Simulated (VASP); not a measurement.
# Band-edge properties of NiS2, part 2 of 3

Aim: the gap of NiS2, the masses at its band edges and their response to strain. The start is a computed cell from the Materials Project.

VASP 6.6.1, plane waves and PAW; the level of theory is named at each step.

Still holding for the runs below: This run has no spin polarisation, although Ni can carry a moment.

So far, least gap on mesh and path (eV): step 3 (bands on a dense mesh, PBEsol) 0.178; step 4 (bands with spin-orbit coupling, PBEsol, spin-orbit coupling) 0.241; step 6 (bands on the mesh of the strain series, PBEsol) 0.238.

## 8. Bands of the strained cell, strain hydrostatic -0.5 %

The gap is read at the strained, relaxed geometry.

The input, INCAR:

```
SYSTEM = NiS2
PREC = Accurate
ENCUT = 400
EDIFF = 1E-06
NELM = 100
ISMEAR = 0
SIGMA = 0.02
LREAL = .FALSE.
ALGO = Normal
GGA = PS
NBANDS = 24
LORBIT = 11
LWAVE = .FALSE.
LCHARG = .FALSE.
KPAR = 4
ISIF = 2
```

The input, POSCAR:

```
NiS2
1.0
    1.6484521200      0.9517342757      6.1150909000
   -1.6484521200      0.9517342757      6.1150909000
    0.0000000000     -1.9034685504      6.1150909000
Ni S
1 2
Direct
    0.0000000000      0.0000000000      0.0000000000
    0.6036093950      0.6036093950      0.6036093950
    0.3963906050      0.3963906050      0.3963906050
```

The input, KPOINTS:

```
Automatic mesh
0
Gamma
10 10 10
0 0 0
```

The input, KPOINTS_OPT:

```
Line mode
16
Line-mode
Reciprocal
  0.00000000   0.00000000   0.00000000 GAMMA
  0.50000000   0.00000000   0.00000000 L

  0.50000000   0.00000000   0.00000000 L
  0.50000000   0.18281525  -0.18281525 B1

  0.81718475   0.50000000   0.18281525 B
  0.50000000   0.50000000   0.50000000 Z

  0.50000000   0.50000000   0.50000000 Z
  0.00000000   0.00000000   0.00000000 GAMMA

  0.00000000   0.00000000   0.00000000 GAMMA
  0.34140762   0.00000000  -0.34140762 X

  0.65859238   0.34140762   0.00000000 Q
  0.50000000   0.50000000   0.00000000 F

  0.50000000   0.50000000   0.00000000 F
  0.65859238   0.65859238   0.18281525 P1

  0.65859238   0.65859238   0.18281525 P1
  0.50000000   0.50000000   0.50000000 Z

  0.50000000   0.00000000   0.00000000 L
  0.81718475   0.34140762   0.34140762 P
```

The projector-augmented-wave data sets are Ni and S (PBE family, release 64).

Command:

```console
$ mpirun -np 4 vasp_std
```

Wall time 58 s (4 MPI ranks of Intel Xeon 6975P-C (Granite Rapids), shared host); peak memory 1.4 GiB; 3.8 min of CPU time.

This step gave:

| Item | Value |
| --- | --- |
| SCF cycles | 16 |
| bands | 24 |
| Fermi energy | 4.492 eV |
| pressure | 0.1411 GPa |
| least gap on mesh and path | 0.2198 eV |
| least direct gap on mesh and path | 0.5205 eV |
| conduction bottom at k | 0.2504, 0, -0.2504 |

The electronic bands at the labelled points (eV, zero at the valence-band top; v1 is the highest filled band, c1 the lowest empty one):

| point | v4 | v3 | v2 | v1 | c1 | c2 | c3 | c4 |
| --- | --- | --- | --- | --- | --- | --- | --- | --- |
| Γ | -1.76 | -0.36 | -0.18 | -0.18 | 1.77 | 1.77 | 6.08 | 6.15 |
| 0.47 of the way | -2.26 | -1.41 | -0.89 | -0.48 | 0.67 | 1.53 | 6.00 | 7.22 |
| L | -2.42 | -2.41 | -2.35 | -2.06 | 1.33 | 1.50 | 4.80 | 6.47 |
| 0.53 of the way | -2.84 | -2.47 | -1.94 | -1.57 | 0.53 | 1.13 | 5.94 | 8.35 |
| B1 | -3.24 | -2.54 | -1.69 | -1.66 | 0.62 | 0.65 | 6.76 | 7.60 |
| jump to B | -3.24 | -2.54 | -1.69 | -1.66 | 0.62 | 0.65 | 6.76 | 7.60 |
| 0.47 of the way | -2.28 | -1.63 | -1.40 | -0.85 | 0.71 | 0.82 | 6.43 | 7.40 |
| Z | -1.60 | -1.39 | -0.14 | -0.14 | 1.72 | 1.72 | 5.60 | 7.81 |
| 0.47 of the way | -1.72 | -0.87 | -0.15 | -0.15 | 1.75 | 1.75 | 5.72 | 6.98 |
| Γ | -1.76 | -0.36 | -0.18 | -0.18 | 1.77 | 1.77 | 6.08 | 6.15 |
| 0.53 of the way | -2.34 | -1.72 | -1.71 | -0.50 | 0.46 | 1.22 | 6.77 | 8.43 |
| X | -3.26 | -2.54 | -1.72 | -1.63 | 0.56 | 0.70 | 6.64 | 8.18 |
| jump to Q | -3.26 | -2.54 | -1.72 | -1.63 | 0.56 | 0.70 | 6.64 | 8.18 |
| 0.53 of the way | -2.63 | -2.44 | -1.75 | -1.73 | 0.93 | 0.94 | 6.45 | 7.33 |
| F | -2.46 | -2.42 | -2.13 | -1.93 | 0.98 | 1.58 | 5.32 | 6.96 |
| 0.47 of the way | -2.46 | -2.40 | -2.13 | -1.95 | 1.00 | 1.58 | 5.27 | 6.88 |
| P1 | -2.47 | -2.36 | -2.13 | -1.99 | 1.07 | 1.56 | 5.13 | 6.73 |
| 0.47 of the way | -2.23 | -1.37 | -1.01 | -0.99 | 0.29 | 1.53 | 6.05 | 6.57 |
| Z | -1.60 | -1.39 | -0.14 | -0.14 | 1.72 | 1.72 | 5.60 | 7.81 |
| jump to L | -2.42 | -2.41 | -2.35 | -2.06 | 1.33 | 1.50 | 4.80 | 6.47 |
| 0.47 of the way | -2.45 | -2.40 | -2.23 | -2.07 | 1.27 | 1.51 | 4.86 | 6.59 |
| P | -2.47 | -2.36 | -2.13 | -1.99 | 1.07 | 1.56 | 5.13 | 6.73 |

Of the projections kept (Ni, S), the largest for each band there; the rest of the weight can lie on other orbitals:

| point | v4 | v3 | v2 | v1 | c1 | c2 | c3 | c4 |
| --- | --- | --- | --- | --- | --- | --- | --- | --- |
| Γ | Ni 0.90 | S 0.98 | S 0.89 | S 0.89 | S 0.56 | S 0.56 | Ni 0.57 | S 0.77 |
| L | Ni 1.00 | Ni 0.96 | S 0.88 | Ni 0.91 | Ni 0.50 | S 0.56 | Ni 0.84 | Ni 0.52 |
| B1 | S 0.67 | Ni 0.99 | Ni 0.85 | Ni 0.82 | Ni 0.53 | S 0.52 | Ni 0.81 | Ni 0.59 |
| B | S 0.67 | Ni 0.99 | Ni 0.85 | Ni 0.82 | Ni 0.53 | S 0.52 | Ni 0.81 | Ni 0.59 |
| Z | S 0.97 | Ni 0.81 | S 0.89 | S 0.89 | S 0.55 | S 0.55 | Ni 0.62 | S 0.92 |
| Γ | Ni 0.90 | S 0.98 | S 0.89 | S 0.89 | S 0.56 | S 0.56 | Ni 0.57 | S 0.77 |

Between step 6 and this run (strain hydrostatic -0.5 %) the value for the least gap on mesh and path moves from 0.238 eV to 0.220 eV.

## 9. Strained cell, atoms relaxed, strain hydrostatic 0.5 %

INCAR: that of step 8 with these lines changed.

```diff
@@ -10,3 +10,3 @@
 GGA = PS
-NBANDS = 24
+NBANDS = 17
 LORBIT = 11
@@ -15,2 +15,5 @@
 KPAR = 4
+IBRION = 2
+NSW = 30
 ISIF = 2
+EDIFFG = -0.003
```

The input, POSCAR:

```
NiS2
1.0
    1.6650194780      0.9612994443      6.1765491000
   -1.6650194780      0.9612994443      6.1765491000
    0.0000000000     -1.9225988876      6.1765491000
Ni S
1 2
Direct
    0.0000000000      0.0000000000      0.0000000000
    0.6043289796      0.6043289796      0.6043289796
    0.3956710204      0.3956710204      0.3956710204
```

KPOINTS is that of step 8.

Command:

```console
$ mpirun -np 4 vasp_std
```

Elapsed: 51 s, on 4 MPI ranks; peak memory 1.2 GiB.

Step by step:

| step | energy less that of the first step (eV) | largest force (eV/Å) |
| --- | --- | --- |
| 1 | 0.0000 | 0.1661 |
| 2 | -0.0019 | 0.0695 |
| 3 | -0.0023 | 0.0058 |
| 4 | -0.0023 | 0.0008 |

The atoms that moved most (Å):

| atom | dx | dy | dz | length |
| --- | --- | --- | --- | --- |
| S2 | 0.000 | 0.000 | 0.014 | 0.014 |
| S3 | 0.000 | 0.000 | -0.014 | 0.014 |

The relaxed structure:

```xyz
3
Lattice="1.6650 0.9613 6.1765 -1.6650 0.9613 6.1765 0.0000 -1.9226 6.1765" Properties=species:S:1:pos:R:3 pbc="T T T"
Ni    0.0000    0.0000    0.0000
S     0.0000    0.0000   11.2118
S     0.0000    0.0000    7.3179
```

The relaxation ends 0.8 meV an atom lower, with a largest force of 8.3e-4 eV/Å.

## 10. Bands of the strained cell, strain hydrostatic 0.5 %

INCAR: that of step 9 with these lines changed.

```diff
@@ -10,3 +10,3 @@
 GGA = PS
-NBANDS = 17
+NBANDS = 24
 LORBIT = 11
@@ -15,5 +15,2 @@
 KPAR = 4
-IBRION = 2
-NSW = 30
 ISIF = 2
-EDIFFG = -0.003
```

The input, POSCAR:

```
NiS2
1.0
    1.6650194780      0.9612994443      6.1765491000
   -1.6650194780      0.9612994443      6.1765491000
    0.0000000000     -1.9225988876      6.1765491000
Ni S
1 2
Direct
    0.0000000000      0.0000000000      0.0000000000
    0.6050710239      0.6050710239      0.6050710239
    0.3949289761      0.3949289761      0.3949289761
```

KPOINTS is that of step 9.

KPOINTS_OPT is that of step 8.

Command:

```console
$ mpirun -np 4 vasp_std
```

It took 56 s on 4 MPI ranks; peak memory 1.5 GiB.

The run ends at a pressure of -1.15 GPa, with forces up to 4.9e-4 eV/Å.

## 11. Strained cell, atoms relaxed, strain along x -0.5 %

INCAR: that of step 10 with these lines changed.

```diff
@@ -10,3 +10,3 @@
 GGA = PS
-NBANDS = 24
+NBANDS = 17
 LORBIT = 11
@@ -15,2 +15,5 @@
 KPAR = 4
+IBRION = 2
+NSW = 30
 ISIF = 2
+EDIFFG = -0.003
```

The input, POSCAR:

```
NiS2
1.0
    1.6484521200      0.9565168600      6.1458200000
   -1.6484521200      0.9565168600      6.1458200000
    0.0000000000     -1.9130337190      6.1458200000
Ni S
1 2
Direct
    0.0000000000      0.0000000000      0.0000000000
    0.6043289796      0.6043289796      0.6043289796
    0.3956710204      0.3956710204      0.3956710204
```

KPOINTS is that of step 10.

Command:

```console
$ mpirun -np 4 vasp_std
```

Run time: 2.1 min. Hardware: 4 MPI ranks; peak memory 1.6 GiB.

The run keeps the 4 symmetry operations of its start, so it cannot find a distortion of lower symmetry.

Hardly anything moved in the relaxation; the energy changed by under 0.2 meV an atom.

## 12. Bands of the strained cell, strain along x -0.5 %

INCAR: that of step 11 with these lines changed.

```diff
@@ -10,3 +10,3 @@
 GGA = PS
-NBANDS = 17
+NBANDS = 24
 LORBIT = 11
@@ -15,5 +15,2 @@
 KPAR = 4
-IBRION = 2
-NSW = 30
 ISIF = 2
-EDIFFG = -0.003
```

The input, POSCAR:

```
NiS2
1.0
    1.6484521200      0.9565168600      6.1458200000
   -1.6484521200      0.9565168600      6.1458200000
    0.0000000000     -1.9130337190      6.1458200000
Ni S
1 2
Direct
    0.0000000000      0.0000000000      0.0000000000
    0.6046240791      0.6046240791      0.6031255076
    0.3953759209      0.3953759209      0.3968744924
```

KPOINTS is that of step 11.

The input, KPOINTS_OPT:

```
Line mode
16
Line-mode
Reciprocal
  0.00000000   0.00000000   0.00000000 GAMMA
 -0.50000000  -0.50000000   0.00000000 Y

 -0.50000000  -0.50000000   0.00000000 Y
 -0.34140762  -0.34140762   0.18281525 F

 -0.34140762  -0.34140762   0.18281525 F
  0.00000000   0.00000000   0.50000000 L

  0.00000000   0.00000000   0.50000000 L
 -0.18348541   0.18348541   0.50000000 I

  0.18348541   0.81651459   0.50000000 I1
  0.50000000   0.50000000   0.50000000 Z

  0.50000000   0.50000000   0.50000000 Z
  0.34140762   0.34140762   0.81718475 F1

 -0.50000000  -0.50000000   0.00000000 Y
 -0.65950417  -0.34049583   0.00000000 X1

 -0.34049583   0.34049583   0.00000000 X
  0.00000000   0.00000000   0.00000000 GAMMA

  0.00000000   0.00000000   0.00000000 GAMMA
 -0.50000000   0.00000000   0.00000000 N

  0.00000000   0.50000000   0.50000000 M
  0.00000000   0.00000000   0.00000000 GAMMA
```

Command:

```console
$ mpirun -np 4 vasp_std
```

It took 1.8 min on 4 MPI ranks; peak memory 2.2 GiB.

The run ends at a pressure of -0.21 GPa, with forces up to 6.3e-4 eV/Å.

## 13. Strained cell, atoms relaxed, strain along x 0.5 %

INCAR: that of step 12 with these lines changed.

```diff
@@ -10,3 +10,3 @@
 GGA = PS
-NBANDS = 24
+NBANDS = 17
 LORBIT = 11
@@ -15,2 +15,5 @@
 KPAR = 4
+IBRION = 2
+NSW = 30
 ISIF = 2
+EDIFFG = -0.003
```

The input, POSCAR:

```
NiS2
1.0
    1.6650194780      0.9565168600      6.1458200000
   -1.6650194780      0.9565168600      6.1458200000
    0.0000000000     -1.9130337190      6.1458200000
Ni S
1 2
Direct
    0.0000000000      0.0000000000      0.0000000000
    0.6043289796      0.6043289796      0.6043289796
    0.3956710204      0.3956710204      0.3956710204
```

KPOINTS is that of step 12.

Command:

```console
$ mpirun -np 4 vasp_std
```

Wall time 2.1 min (4 MPI ranks); peak memory 1.6 GiB.

Hardly anything moved in the relaxation; the energy changed by under 0.2 meV an atom.

## 14. Bands of the strained cell, strain along x 0.5 %

INCAR: that of step 13 with these lines changed.

```diff
@@ -10,3 +10,3 @@
 GGA = PS
-NBANDS = 17
+NBANDS = 24
 LORBIT = 11
@@ -15,5 +15,2 @@
 KPAR = 4
-IBRION = 2
-NSW = 30
 ISIF = 2
-EDIFFG = -0.003
```

The input, POSCAR:

```
NiS2
1.0
    1.6650194780      0.9565168600      6.1458200000
   -1.6650194780      0.9565168600      6.1458200000
    0.0000000000     -1.9130337190      6.1458200000
Ni S
1 2
Direct
    0.0000000000      0.0000000000      0.0000000000
    0.6040797561      0.6040797561      0.6054983337
    0.3959202439      0.3959202439      0.3945016663
```

KPOINTS is that of step 13.

KPOINTS_OPT: that of step 12 with these lines changed.

```diff
@@ -14,5 +14,5 @@
   0.00000000   0.00000000   0.50000000 L
- -0.18348541   0.18348541   0.50000000 I
+ -0.18214172   0.18214172   0.50000000 I
 
-  0.18348541   0.81651459   0.50000000 I1
+  0.18214172   0.81785828   0.50000000 I1
   0.50000000   0.50000000   0.50000000 Z
@@ -23,5 +23,5 @@
  -0.50000000  -0.50000000   0.00000000 Y
- -0.65950417  -0.34049583   0.00000000 X1
+ -0.65767602  -0.34232398   0.00000000 X1
 
- -0.34049583   0.34049583   0.00000000 X
+ -0.34232398   0.34232398   0.00000000 X
   0.00000000   0.00000000   0.00000000 GAMMA
```

Command:

```console
$ mpirun -np 4 vasp_std
```

Run time: 1.8 min. Hardware: 4 MPI ranks; peak memory 2.2 GiB; 6.9 min of CPU time.

The run ends at a pressure of -0.83 GPa, with forces up to 5.3e-4 eV/Å.

## 15. Strained cell, atoms relaxed

INCAR: that of step 14 with these lines changed.

```diff
@@ -10,3 +10,3 @@
 GGA = PS
-NBANDS = 24
+NBANDS = 17
 LORBIT = 11
@@ -15,2 +15,5 @@
 KPAR = 4
+IBRION = 2
+NSW = 30
 ISIF = 2
+EDIFFG = -0.003
```

The input, POSCAR:

```
NiS2
1.0
    1.6567357990      0.9517342757      6.1458200000
   -1.6567357990      0.9517342757      6.1458200000
    0.0000000000     -1.9034685504      6.1458200000
Ni S
1 2
Direct
    0.0000000000      0.0000000000      0.0000000000
    0.6043289796      0.6043289796      0.6043289796
    0.3956710204      0.3956710204      0.3956710204
```

KPOINTS is that of step 14.

Command:

```console
$ mpirun -np 4 vasp_std
```

The job ended after 2.1 min (4 MPI ranks; peak memory 1.6 GiB; 8.5 min of CPU time).

## 16. Bands of the strained cell

INCAR: that of step 15 with these lines changed.

```diff
@@ -10,3 +10,3 @@
 GGA = PS
-NBANDS = 17
+NBANDS = 24
 LORBIT = 11
@@ -15,5 +15,2 @@
 KPAR = 4
-IBRION = 2
-NSW = 30
 ISIF = 2
-EDIFFG = -0.003
```

The input, POSCAR:

```
NiS2
1.0
    1.6567357990      0.9517342757      6.1458200000
   -1.6567357990      0.9517342757      6.1458200000
    0.0000000000     -1.9034685504      6.1458200000
Ni S
1 2
Direct
    0.0000000000      0.0000000000      0.0000000000
    0.6036268390      0.6036268390      0.6051187270
    0.3963731610      0.3963731610      0.3948812730
```

KPOINTS is that of step 15.

The input, KPOINTS_OPT:

```
Line mode
16
Line-mode
Reciprocal
  0.00000000   0.00000000   0.00000000 GAMMA
 -0.50000000  -0.50000000   0.00000000 Y

 -0.50000000  -0.50000000   0.00000000 Y
 -0.34132708  -0.34132708   0.18265416 F

 -0.34132708  -0.34132708   0.18265416 F
  0.00000000   0.00000000   0.50000000 L

  0.00000000   0.00000000   0.50000000 L
 -0.18197562   0.18197562   0.50000000 I

  0.18197562   0.81802438   0.50000000 I1
  0.50000000   0.50000000   0.50000000 Z

  0.50000000   0.50000000   0.50000000 Z
  0.34132708   0.34132708   0.81734584 F1

 -0.50000000  -0.50000000   0.00000000 Y
 -0.65775275  -0.34224725   0.00000000 X1

 -0.34224725   0.34224725   0.00000000 X
  0.00000000   0.00000000   0.00000000 GAMMA

  0.00000000   0.00000000   0.00000000 GAMMA
 -0.50000000   0.00000000   0.00000000 N

  0.00000000   0.50000000   0.50000000 M
  0.00000000   0.00000000   0.00000000 GAMMA
```

Command:

```console
$ mpirun -np 4 vasp_std
```

Elapsed: 1.8 min, on 4 MPI ranks; peak memory 2.2 GiB; 6.9 min of CPU time.

The electronic bands at the labelled points (eV, zero at the valence-band top; v1 is the highest filled band, c1 the lowest empty one):

| point | v4 | v3 | v2 | v1 | c1 | c2 | c3 | c4 |
| --- | --- | --- | --- | --- | --- | --- | --- | --- |
| Γ | -1.73 | -0.37 | -0.22 | -0.17 | 1.75 | 1.76 | 6.05 | 6.09 |
| 0.53 of the way | -2.29 | -1.55 | -1.14 | -0.63 | 0.42 | 1.54 | 5.97 | 7.63 |
| Y | -2.44 | -2.41 | -2.11 | -1.90 | 0.98 | 1.56 | 5.27 | 6.94 |
| 0.53 of the way | -2.44 | -2.40 | -2.11 | -1.92 | 1.01 | 1.56 | 5.22 | 6.85 |
| F | -2.45 | -2.37 | -2.11 | -1.96 | 1.07 | 1.54 | 5.10 | 6.72 |
| 0.53 of the way | -2.43 | -2.40 | -2.19 | -2.05 | 1.25 | 1.50 | 4.84 | 6.56 |
| L | -2.41 | -2.39 | -2.29 | -2.04 | 1.32 | 1.48 | 4.79 | 6.44 |
| 0.47 of the way | -2.74 | -2.44 | -1.96 | -1.59 | 0.65 | 1.17 | 5.77 | 8.00 |
| I | -3.22 | -2.53 | -1.68 | -1.66 | 0.63 | 0.66 | 6.78 | 7.64 |
| jump to I1 | -3.22 | -2.53 | -1.68 | -1.66 | 0.63 | 0.66 | 6.78 | 7.64 |
| 0.47 of the way | -2.28 | -1.62 | -1.41 | -0.84 | 0.72 | 0.82 | 6.42 | 7.40 |
| Z | -1.55 | -1.38 | -0.18 | -0.13 | 1.71 | 1.71 | 5.57 | 7.74 |
| 0.53 of the way | -2.21 | -1.37 | -1.05 | -0.94 | 0.29 | 1.52 | 6.02 | 6.55 |
| F1 | -2.45 | -2.37 | -2.11 | -1.96 | 1.07 | 1.54 | 5.10 | 6.72 |
| jump to Y | -2.44 | -2.41 | -2.11 | -1.90 | 0.98 | 1.56 | 5.27 | 6.94 |
| 0.53 of the way | -2.67 | -2.44 | -1.71 | -1.70 | 0.83 | 0.92 | 6.67 | 7.44 |
| X1 | -3.22 | -2.53 | -1.72 | -1.63 | 0.58 | 0.70 | 6.68 | 8.19 |
| jump to X | -3.22 | -2.53 | -1.72 | -1.63 | 0.58 | 0.70 | 6.68 | 8.19 |
| 0.47 of the way | -2.34 | -1.72 | -1.70 | -0.51 | 0.47 | 1.21 | 6.76 | 8.41 |
| Γ | -1.73 | -0.37 | -0.22 | -0.17 | 1.75 | 1.76 | 6.05 | 6.09 |
| 0.53 of the way | -2.31 | -1.56 | -1.09 | -0.78 | 0.79 | 1.51 | 5.73 | 7.17 |
| N | -2.41 | -2.39 | -2.32 | -2.06 | 1.32 | 1.50 | 4.81 | 6.50 |
| jump to M | -2.44 | -2.41 | -2.13 | -1.93 | 0.98 | 1.59 | 5.33 | 6.98 |
| 0.47 of the way | -2.30 | -1.56 | -1.11 | -0.65 | 0.42 | 1.56 | 6.00 | 7.63 |
| Γ | -1.73 | -0.37 | -0.22 | -0.17 | 1.75 | 1.76 | 6.05 | 6.09 |

Of the projections kept (Ni, S), the largest for each band there; the rest of the weight can lie on other orbitals:

| point | v4 | v3 | v2 | v1 | c1 | c2 | c3 | c4 |
| --- | --- | --- | --- | --- | --- | --- | --- | --- |
| Γ | Ni 0.90 | S 0.98 | S 0.89 | S 0.89 | S 0.55 | S 0.55 | Ni 0.57 | S 0.78 |
| Y | Ni 0.96 | Ni 1.00 | Ni 0.93 | S 0.89 | Ni 0.56 | S 0.57 | Ni 0.84 | S 0.71 |
| F | Ni 0.92 | Ni 0.93 | Ni 0.87 | S 0.70 | Ni 0.54 | S 0.57 | Ni 0.83 | Ni 0.58 |
| L | Ni 1.00 | Ni 0.96 | S 0.88 | Ni 0.91 | Ni 0.50 | S 0.56 | Ni 0.85 | Ni 0.52 |
| I | S 0.68 | Ni 1.00 | Ni 0.85 | Ni 0.82 | Ni 0.52 | S 0.51 | Ni 0.81 | Ni 0.58 |
| I1 | S 0.68 | Ni 1.00 | Ni 0.85 | Ni 0.82 | Ni 0.52 | S 0.51 | Ni 0.81 | Ni 0.58 |

On this path the gap is indirect, 0.26 eV, with the valence top between X and Γ and the conduction bottom between X and Γ. The least direct gap is 0.49 eV.

## 17. Strained cell, atoms relaxed

INCAR: that of step 16 with these lines changed.

```diff
@@ -10,3 +10,3 @@
 GGA = PS
-NBANDS = 24
+NBANDS = 17
 LORBIT = 11
@@ -15,2 +15,5 @@
 KPAR = 4
+IBRION = 2
+NSW = 30
 ISIF = 2
+EDIFFG = -0.003
```

The input, POSCAR:

```
NiS2
1.0
    1.6567357990      0.9612994443      6.1458200000
   -1.6567357990      0.9612994443      6.1458200000
    0.0000000000     -1.9225988876      6.1458200000
Ni S
1 2
Direct
    0.0000000000      0.0000000000      0.0000000000
    0.6043289796      0.6043289796      0.6043289796
    0.3956710204      0.3956710204      0.3956710204
```

KPOINTS is that of step 16.

Command:

```console
$ mpirun -np 4 vasp_std
```

Elapsed: 2.1 min, on 4 MPI ranks; peak memory 1.6 GiB; 8.6 min of CPU time.

## 18. Bands of the strained cell

INCAR: that of step 17 with these lines changed.

```diff
@@ -10,3 +10,3 @@
 GGA = PS
-NBANDS = 17
+NBANDS = 24
 LORBIT = 11
@@ -15,5 +15,2 @@
 KPAR = 4
-IBRION = 2
-NSW = 30
 ISIF = 2
-EDIFFG = -0.003
```

The input, POSCAR:

```
NiS2
1.0
    1.6567357990      0.9612994443      6.1458200000
   -1.6567357990      0.9612994443      6.1458200000
    0.0000000000     -1.9225988876      6.1458200000
Ni S
1 2
Direct
    0.0000000000      0.0000000000      0.0000000000
    0.6050199640      0.6050199640      0.6036188947
    0.3949800360      0.3949800360      0.3963811053
```

KPOINTS is that of step 17.

The input, KPOINTS_OPT:

```
Line mode
16
Line-mode
Reciprocal
  0.00000000   0.00000000   0.00000000 GAMMA
 -0.50000000  -0.50000000   0.00000000 Y

 -0.50000000  -0.50000000   0.00000000 Y
 -0.34148857  -0.34148857   0.18297714 F

 -0.34148857  -0.34148857   0.18297714 F
  0.00000000   0.00000000   0.50000000 L

  0.00000000   0.00000000   0.50000000 L
 -0.18364237   0.18364237   0.50000000 I

  0.18364237   0.81635763   0.50000000 I1
  0.50000000   0.50000000   0.50000000 Z

  0.50000000   0.50000000   0.50000000 Z
  0.34148857   0.34148857   0.81702286 F1

 -0.50000000  -0.50000000   0.00000000 Y
 -0.65941950  -0.34058050   0.00000000 X1

 -0.34058050   0.34058050   0.00000000 X
  0.00000000   0.00000000   0.00000000 GAMMA

  0.00000000   0.00000000   0.00000000 GAMMA
 -0.50000000   0.00000000   0.00000000 N

  0.00000000   0.50000000   0.50000000 M
  0.00000000   0.00000000   0.00000000 GAMMA
```

Command:

```console
$ mpirun -np 4 vasp_std
```

The job ended after 1.8 min (4 MPI ranks; peak memory 2.2 GiB; 7.1 min of CPU time).

The run ends at a pressure of -0.84 GPa, with forces up to 6.2e-4 eV/Å.

## 19. Strained cell, atoms relaxed

INCAR: that of step 18 with these lines changed.

```diff
@@ -10,3 +10,3 @@
 GGA = PS
-NBANDS = 24
+NBANDS = 17
 LORBIT = 11
@@ -15,2 +15,5 @@
 KPAR = 4
+IBRION = 2
+NSW = 30
 ISIF = 2
+EDIFFG = -0.003
```

The input, POSCAR:

```
NiS2
1.0
    1.6567357990      0.9565168600      6.1150909000
   -1.6567357990      0.9565168600      6.1150909000
    0.0000000000     -1.9130337190      6.1150909000
Ni S
1 2
Direct
    0.0000000000      0.0000000000      0.0000000000
    0.6043289796      0.6043289796      0.6043289796
    0.3956710204      0.3956710204      0.3956710204
```

KPOINTS is that of step 18.

Command:

```console
$ mpirun -np 4 vasp_std
```

The job ended after 44 s (4 MPI ranks; peak memory 1.2 GiB; 2.9 min of CPU time).

[end of part 2 of 3]

[Lines on the potential files, build, host, timing and source positions are cut from VASP's logs without a mark.]

[Logs are printed without paths, hosts, clocks, repeated set-up lines and the standing remarks that a program may print on its own settings, such as how far it seeks lower states.]

[Hosts, paths, dates, database ids (printed as entryN), source tags and the programs' standing remarks are cut or masked in the printed files.]

[In band tables of VASP the shares of atoms and orbitals are scaled to a sum of 1 inside the atoms' spheres.]
